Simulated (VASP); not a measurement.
# Ta2O5 (Pmmm) in VASP: further runs

Runs on Ta2O5. Level: r2SCAN. Tasks: single point.

Everything below comes from runs of VASP 6.6.1. Logs are shortened: lines on timing, memory, paths and dates and some standing lists are left out, and cuts for length are marked.

## 1. The cell of the first run

Symmetry: Pmmm, No. 47, orthorhombic system. Conventional cell: a = 3.574 Å, b = 3.761 Å, c = 6.779 Å, α = 90.00°, β = 90.00°, γ = 90.00°. Within 2.5 Å of Ta (site symmetry mmm) lie 6 O at 1.88 to 2.16 Å. Within 2.4 Å of Ta (site symmetry mmm) lie 6 O at 1.79 to 2.17 Å. O (site symmetry mmm) has 2 Ta at 1.88 Å within 2.5 Å. Within 2.9 Å of O (site symmetry mm2) lie 3 Ta at 2.16 to 2.17 Å and 9 O at 2.44 to 2.87 Å. Within 2.6 Å of O (site symmetry mmm) lie 2 Ta at 1.88 Å and 4 O at 2.59 Å. O (site symmetry mmm) has 2 Ta at 1.79 Å within 2.4 Å.

## 2. Single point, r2SCAN (strain -0.025 along x and y, +0.050 along z)

POSCAR reads:

```
Ta2O5
1.0
    3.5740115503      0.0000000000      0.0000000000
    0.0000000000      3.7609130111      0.0000000000
    0.0000000000      0.0000000000      6.7789971172
Ta O
2 5
Direct
    0.5000000000      0.0000000000      0.5000000000
    0.0000000000      0.0000000000      0.0000000000
    0.5000000000      0.5000000000      0.5000000000
    0.0000000000      0.0000000000      0.6796671575
    0.0000000000      0.5000000000      0.0000000000
    0.5000000000      0.0000000000      0.0000000000
    0.0000000000      0.0000000000      0.3203328425
```

INCAR.step1 reads:

```
PREC = Accurate
ENCUT = 520
ISMEAR = 0
SIGMA = 0.05
LREAL = F
LASPH = T
NELM = 60
NBANDS = 35
GGA = PE
ALGO = Normal
EDIFF = 1E-4
LWAVE = T
LCHARG = F
```

INCAR.step2 reads:

```
PREC = Accurate
ENCUT = 520
EDIFF = 1E-7
ISMEAR = 0
SIGMA = 0.05
LREAL = F
LASPH = T
NELM = 60
ALGO = Normal
ISIF = 2
LWAVE = F
LCHARG = T
METAGGA = R2SCAN
LMIXTAU = T
LELF = T
LVHAR = T
NBANDS = 35
ISTART = 1
```

KPOINTS reads:

```
Automatic mesh
0
Gamma
  8 8 4
```

Potentials or basis: VASP PAW PBE potentials, release 64 (Ta_pv, O).

Started as:

```console
cat potpaw_PBE.64/Ta_pv/POTCAR potpaw_PBE.64/O/POTCAR > POTCAR
cp INCAR.step1 INCAR
mpirun -np 1 vasp_std > vasp.out
cp INCAR.step2 INCAR
mpirun -np 1 vasp_std > vasp.out
```

OUTCAR:

```text
PREC = Accurate
   ENCUT = 520
   EDIFF = 1E-7
   ISMEAR = 0
   LREAL = F
   LASPH = T
   NELM = 60
   ISIF = 2
   METAGGA = R2SCAN
   ISTART = 1

 ion  position               nearest neighbor table
   1  0.500  0.000  0.500-   3 1.88   3 1.88   7 2.16   4 2.16   4 2.16   7 2.16
   2  0.000  0.000  0.000-   6 1.79   6 1.79   5 1.88   5 1.88   4 2.17   7 2.17
   3  0.500  0.500  0.500-   1 1.88   1 1.88
   4  0.000  0.000  0.680-   1 2.16   1 2.16   2 2.17
   5  0.000  0.500  0.000-   2 1.88   2 1.88
   6  0.500  0.000  0.000-   2 1.79   2 1.79
   7  0.000  0.000  0.320-   1 2.16   1 2.16   2 2.17

  LATTYP: Found a simple orthorhombic cell.
 ALAT       =     3.5740115503
 B/A-ratio  =     1.0522945878
 C/A-ratio  =     1.8967474004

  Lattice vectors:

 A1 = (   3.5740115503,   0.0000000000,   0.0000000000)
 A2 = (   0.0000000000,   3.7609130111,   0.0000000000)
 A3 = (   0.0000000000,   0.0000000000,   6.7789971172)

Analysis of symmetry for initial positions (statically):
=====================================================================
 Subroutine PRICEL returns:
 Original cell was already a primitive cell.

 Routine SETGRP: Setting up the symmetry group for a
 simple orthorhombic supercell.

 Subroutine GETGRP returns: Found  8 space group operations
 (whereof  8 operations were pure point group operations)
 out of a pool of  8 trial point group operations.

The static configuration has the point symmetry D_2h.

Analysis of symmetry for dynamics (positions and initial velocities):
=====================================================================
 Subroutine PRICEL returns:
 Original cell was already a primitive cell.

 Routine SETGRP: Setting up the symmetry group for a
 simple orthorhombic supercell.

 Subroutine GETGRP returns: Found  8 space group operations
 (whereof  8 operations were pure point group operations)
 out of a pool of  8 trial point group operations.

The dynamic configuration has the point symmetry D_2h.

 Subroutine INISYM returns: Found  8 space group operations
 (whereof  8 operations are pure point group operations),
 and found     1 'primitive' translations

----------------------------------------------------------------------------------------

                                     Primitive cell

  volume of cell :      91.1202

  direct lattice vectors                    reciprocal lattice vectors
     3.574011550  0.000000000  0.000000000     0.279797641  0.000000000  0.000000000
     0.000000000  3.760913011  0.000000000     0.000000000  0.265892882  0.000000000
     0.000000000  0.000000000  6.778997117     0.000000000  0.000000000  0.147514445

  length of vectors
     3.574011550  3.760913011  6.778997117     0.279797641  0.265892882  0.147514445

  position of ions in fractional coordinates (direct lattice)
     0.500000000  0.000000000  0.500000000
     0.000000000  0.000000000  0.000000000
     0.500000000  0.500000000  0.500000000
     0.000000000  0.000000000  0.679667157
     0.000000000  0.500000000  0.000000000
     0.500000000  0.000000000  0.000000000
     0.000000000  0.000000000  0.320332843

  ion indices of the primitive-cell ions
   primitive index   ion index
                 1           1
                 2           2
                 3           3
                 4           4
                 5           5
                 6           6
                 7           7

----------------------------------------------------------------------------------------

 KPOINTS: Automatic mesh

Automatic generation of k-mesh.
 Grid dimensions read from file:
 generate k-points for:    8    8    4

 Generating k-lattice:

  Cartesian coordinates                     Fractional coordinates (reciprocal lattice)
     0.034974705  0.000000000  0.000000000     0.125000000  0.000000000  0.000000000
     0.000000000  0.033236610  0.000000000     0.000000000  0.125000000  0.000000000
     0.000000000  0.000000000  0.036878611     0.000000000  0.000000000  0.250000000

  Length of vectors
     0.034974705  0.033236610  0.036878611

  Shift w.r.t. Gamma in fractional coordinates (k-lattice)
     0.000000000  0.000000000  0.000000000

 Subroutine IBZKPT returns following result:
 ===========================================

 Found     75 irreducible k-points:

 Following reciprocal coordinates:
            Coordinates               Weight
  0.000000  0.000000  0.000000      1.000000
  0.125000  0.000000  0.000000      2.000000
  0.250000  0.000000  0.000000      2.000000
  0.375000  0.000000  0.000000      2.000000
  0.500000  0.000000  0.000000      1.000000
  0.000000  0.125000  0.000000      2.000000
[... 16 lines left out ...]
  0.250000  0.500000  0.000000      2.000000
  0.375000  0.500000  0.000000      2.000000
 [... further k-points ...]
   k-points           NKPTS =     75   k-points in BZ     NKDIM =     75   number of bands    NBANDS=     35
   number of dos      NEDOS =    301   number of ions     NIONS =      7
   total plane-waves  NPLWV =  39200
   dimension x,y,z NGX =    28 NGY =   28 NGZ =   50
   dimension x,y,z NGXF=    56 NGYF=   56 NGZF=  100
   ions per type =               2   5
   NGX,Y,Z   is equivalent  to a cutoff of  13.02, 12.38, 12.26 a.u.
   NGXF,Y,Z  is equivalent  to a cutoff of  26.05, 24.75, 24.52 a.u.
 SYSTEM =  unknown system
   PREC   = accura    normal or accurate (medium, high low for compatibility)
   ISTART =      1    job   : 0-new  1-cont  2-samecut
   ICHARG =      0    charge: 1-file 2-atom 10-const
   ISPIN  =      1    spin polarized calculation?
   LNONCOLLINEAR =      F non collinear calculations
   LSORBIT =      F    spin-orbit coupling
   LASPH  =      T    aspherical Exc in radial PAW
   ENCUT  =  520.0 eV  38.22 Ry    6.18 a.u.   6.65  6.99 12.60*2*pi/ulx,y,z
   NELM   =     60;   NELMIN=  2; NELMDL=  0     # of ELM steps
   EDIFF  = 0.1E-06   stopping-criterion for ELM
   LREAL  =      F    real-space projection
   EDIFFG = 0.1E-05   stopping-criterion for IOM
   NSW    =      0    number of steps for IOM
   IBRION =     -1    ionic relax: 0-MD 1-quasi-New 2-CG
   NFREE  =      0    steps in history (QN), initial steepest desc. (CG)
   ISIF   =      2    stress and relaxation
   ISYM   =      2    0-nonsym 1-usesym 2-fastsym
   POTIM  = 0.5000    time-step for ionic-motion
   TEBEG  =    0.0;   TEEND  =   0.0 temperature during run
   PSTRESS=    0.0 pullay stress
   NELECT =      52.0000    total number of electrons
   NUPDOWN=      -1.0000    fix difference up-down
   EMIN   =  10.00;   EMAX   =-10.00  energy-range for DOS
   EFERMI =   0.00;   METHOD = LEGACY
   ISMEAR =     0;   SIGMA  =   0.05  broadening in eV -4-tet -1-fermi 0-gaus
   EFERMI_NEDOS =   21; number of points for ismear=-14 and -15
   IALGO  =     38    algorithm
   IMIX   =      4    mixing-type and parameters
     AMIX     =   0.40;   BMIX     =  1.00
     AMIX_MAG =   1.60;   BMIX_MAG =  1.00
  volume/ion in A,a.u.               =      13.02        87.84
  Fermi-wavevector in a.u.,A,eV,Ry     =   1.357910  2.566078 25.088056  1.843920
  Thomas-Fermi vector in A             =   2.484788
   LORBIT       =      0    0 simple, 1 ext, 2 COOP (PROOUT), +10 PAW based schemes
   METAGGA = R2SCAN    functional components
   LHFCALC =     F    Hartree Fock is set to
   AEXX    =    0.0000 exact exchange contribution
   IVDW    =     0    specifies the selected vdW correction
   LEPSILON=     F    determine dielectric tensor
   LRPA    =     F    only Hartree local field effects (RPA)
 non-spin polarized calculation
 Gauss-broadening in eV      SIGMA  =   0.05
  energy-cutoff  :      520.00
  volume of cell :       91.12
 maximum number of plane-waves:      2476
 NGX is ok and might be reduce to    28
   NGX = 13   NGY = 13   NGZ = 25

 number of electron      51.9999983 magnetization

 Free energy of the ion-electron system (eV)
  ---------------------------------------------------
  ext. energy  EPLUGINS =         0.00000000
  ---------------------------------------------------
  free energy    TOTEN  =      -145.82429809 eV

  energy without entropy =     -145.82429809  energy(sigma->0) =     -145.82429809

 E-fermi :   2.1928     XC(G=0): -11.0918

 val. band max:        1.9789658902   @ k =   0.5000   0.5000   0.5000
 cond. band min:       2.9587760630   @ k =   0.5000   0.0000   0.0000
 fundamental gap:      0.9798101728
 Fermi energy:         2.1927542215

 k-point     1 :       0.0000    0.0000    0.0000
  band No.  band energies     occupation
      1     -35.5899      2.00000
      2     -35.4112      2.00000
      3     -35.2094      2.00000
      4     -33.6301      2.00000
      5     -33.3549      2.00000
      6     -33.2534      2.00000
[... 27 lines left out ...]
     34       9.0282      0.00000
     35       9.2671      0.00000

 k-point     2 :       0.1250    0.0000    0.0000
  band No.  band energies     occupation
      1     -35.5860      2.00000
      2     -35.4103      2.00000
      3     -35.2302      2.00000
      4     -33.6880      2.00000
      5     -33.3525      2.00000
      6     -33.2510      2.00000
[... 27 lines left out ...]
     34       8.4791      0.00000
     35       9.2809      0.00000

 k-point     3 :       0.2500    0.0000    0.0000
  band No.  band energies     occupation
      1     -35.5766      2.00000
      2     -35.4080      2.00000
      3     -35.2799      2.00000
      4     -33.8237      2.00000
      5     -33.3469      2.00000
      6     -33.2453      2.00000
[... 27 lines left out ...]
     34       7.6955      0.00000
     35       9.2512      0.00000
[... 723 lines left out ...]
 k-point    23 :       0.2500    0.5000    0.0000
  band No.  band energies     occupation
      1     -35.5938      2.00000
      2     -35.5693      2.00000
      3     -35.2725      2.00000
      4     -33.8157      2.00000
      5     -33.4479      2.00000
      6     -33.3389      2.00000
[... 27 lines left out ...]
     34       9.3076      0.00000
     35      11.1461      0.00000

 k-point    24 :       0.3750    0.5000    0.0000
  band No.  band energies     occupation
      1     -35.5910      2.00000
      2     -35.5599      2.00000
      3     -35.3213      2.00000
      4     -33.9455      2.00000
      5     -33.4416      2.00000
      6     -33.3333      2.00000
[... 27 lines left out ...]
     34      10.3319      0.00000
     35      10.8612      0.00000

 [... further k-points ...]

------------------------ aborting loop because EDIFF is reached ----------------------------------------

  FORCE on cell =-STRESS in cart. coord.  units (eV):
  Direction    XX          YY          ZZ          XY          YZ          ZX
  --------------------------------------------------------------------------------------
  -------------------------------------------------------------------------------------
  Total        9.5837849     13.9273327     -5.4843025      0.0000000      0.0000000      0.0000000
  in kB      168.5128209    244.8859349    -96.4311386      0.0000000      0.0000000      0.0000000
  external PRESSURE =     105.6558724 kB  Pullay stress =       0.0000000 kB

 VOLUME and BASIS-vectors are now :
 -----------------------------------------------------------------------------
  energy-cutoff  :      520.00
  volume of cell :       91.12
      direct lattice vectors                 reciprocal lattice vectors
     3.574011550  0.000000000  0.000000000     0.279797641  0.000000000  0.000000000
     0.000000000  3.760913011  0.000000000     0.000000000  0.265892882  0.000000000
     0.000000000  0.000000000  6.778997117     0.000000000  0.000000000  0.147514445

 POSITION                                       TOTAL-FORCE (eV/Angst)
 -----------------------------------------------------------------------------------
      1.78701      0.00000      3.38950         0.000000      0.000000      0.000000
      0.00000      0.00000      0.00000         0.000000      0.000000      0.000000
      1.78701      1.88046      3.38950         0.000000      0.000000      0.000000
      0.00000      0.00000      4.60746        -0.000000      0.000000      0.221590
      0.00000      1.88046      0.00000         0.000000      0.000000      0.000000
      1.78701      0.00000      0.00000         0.000000      0.000000      0.000000
      0.00000      0.00000      2.17154         0.000000      0.000000     -0.221590
 -----------------------------------------------------------------------------------
    total drift:                                0.000000      0.000000      0.000000

  FREE ENERGIE OF THE ION-ELECTRON SYSTEM (eV)
  ---------------------------------------------------
  free  energy   TOTEN  =      -145.8242980878 eV

  energy  without entropy=     -145.8242980878  energy(sigma->0) =     -145.82429809
```

Wall time 27 min (1 thread of AMD EPYC 7R43 (Zen 3), shared host); peak memory 0.29 GiB.

What came out:

```yaml
Free_energy: -145.8243 eV
Pressure: 10.6 GPa
Largest_force: 0.222 eV/Å
Band_gap_on_the_k_mesh: 0.98 eV (least direct gap 1.49 eV)
```

Forces on the atoms (eV/Å):
```
Ta   0.000  0.000  0.000
Ta   0.000  0.000  0.000
O    0.000  0.000  0.000
O    0.000  0.000  0.222
O    0.000  0.000  0.000
O    0.000  0.000  0.000
O    0.000  0.000 -0.222
```

Stress tensor (GPa, compression positive):
```
16.85  0.00  0.00
 0.00 24.49  0.00
 0.00  0.00 -9.64
```

Caveat: the cell differs from its parent crystal (strain -0.025 along x and y, +0.050 along z); the stress differs along the axes, from -10 to 24 GPa; the PAW data sets were made with another functional, which shifts forces and pressure a little; spin-orbit coupling is left out, which moves the levels of the heavy elements. A k mesh can miss the band edges.

(Part 1 of 2 ends here.)
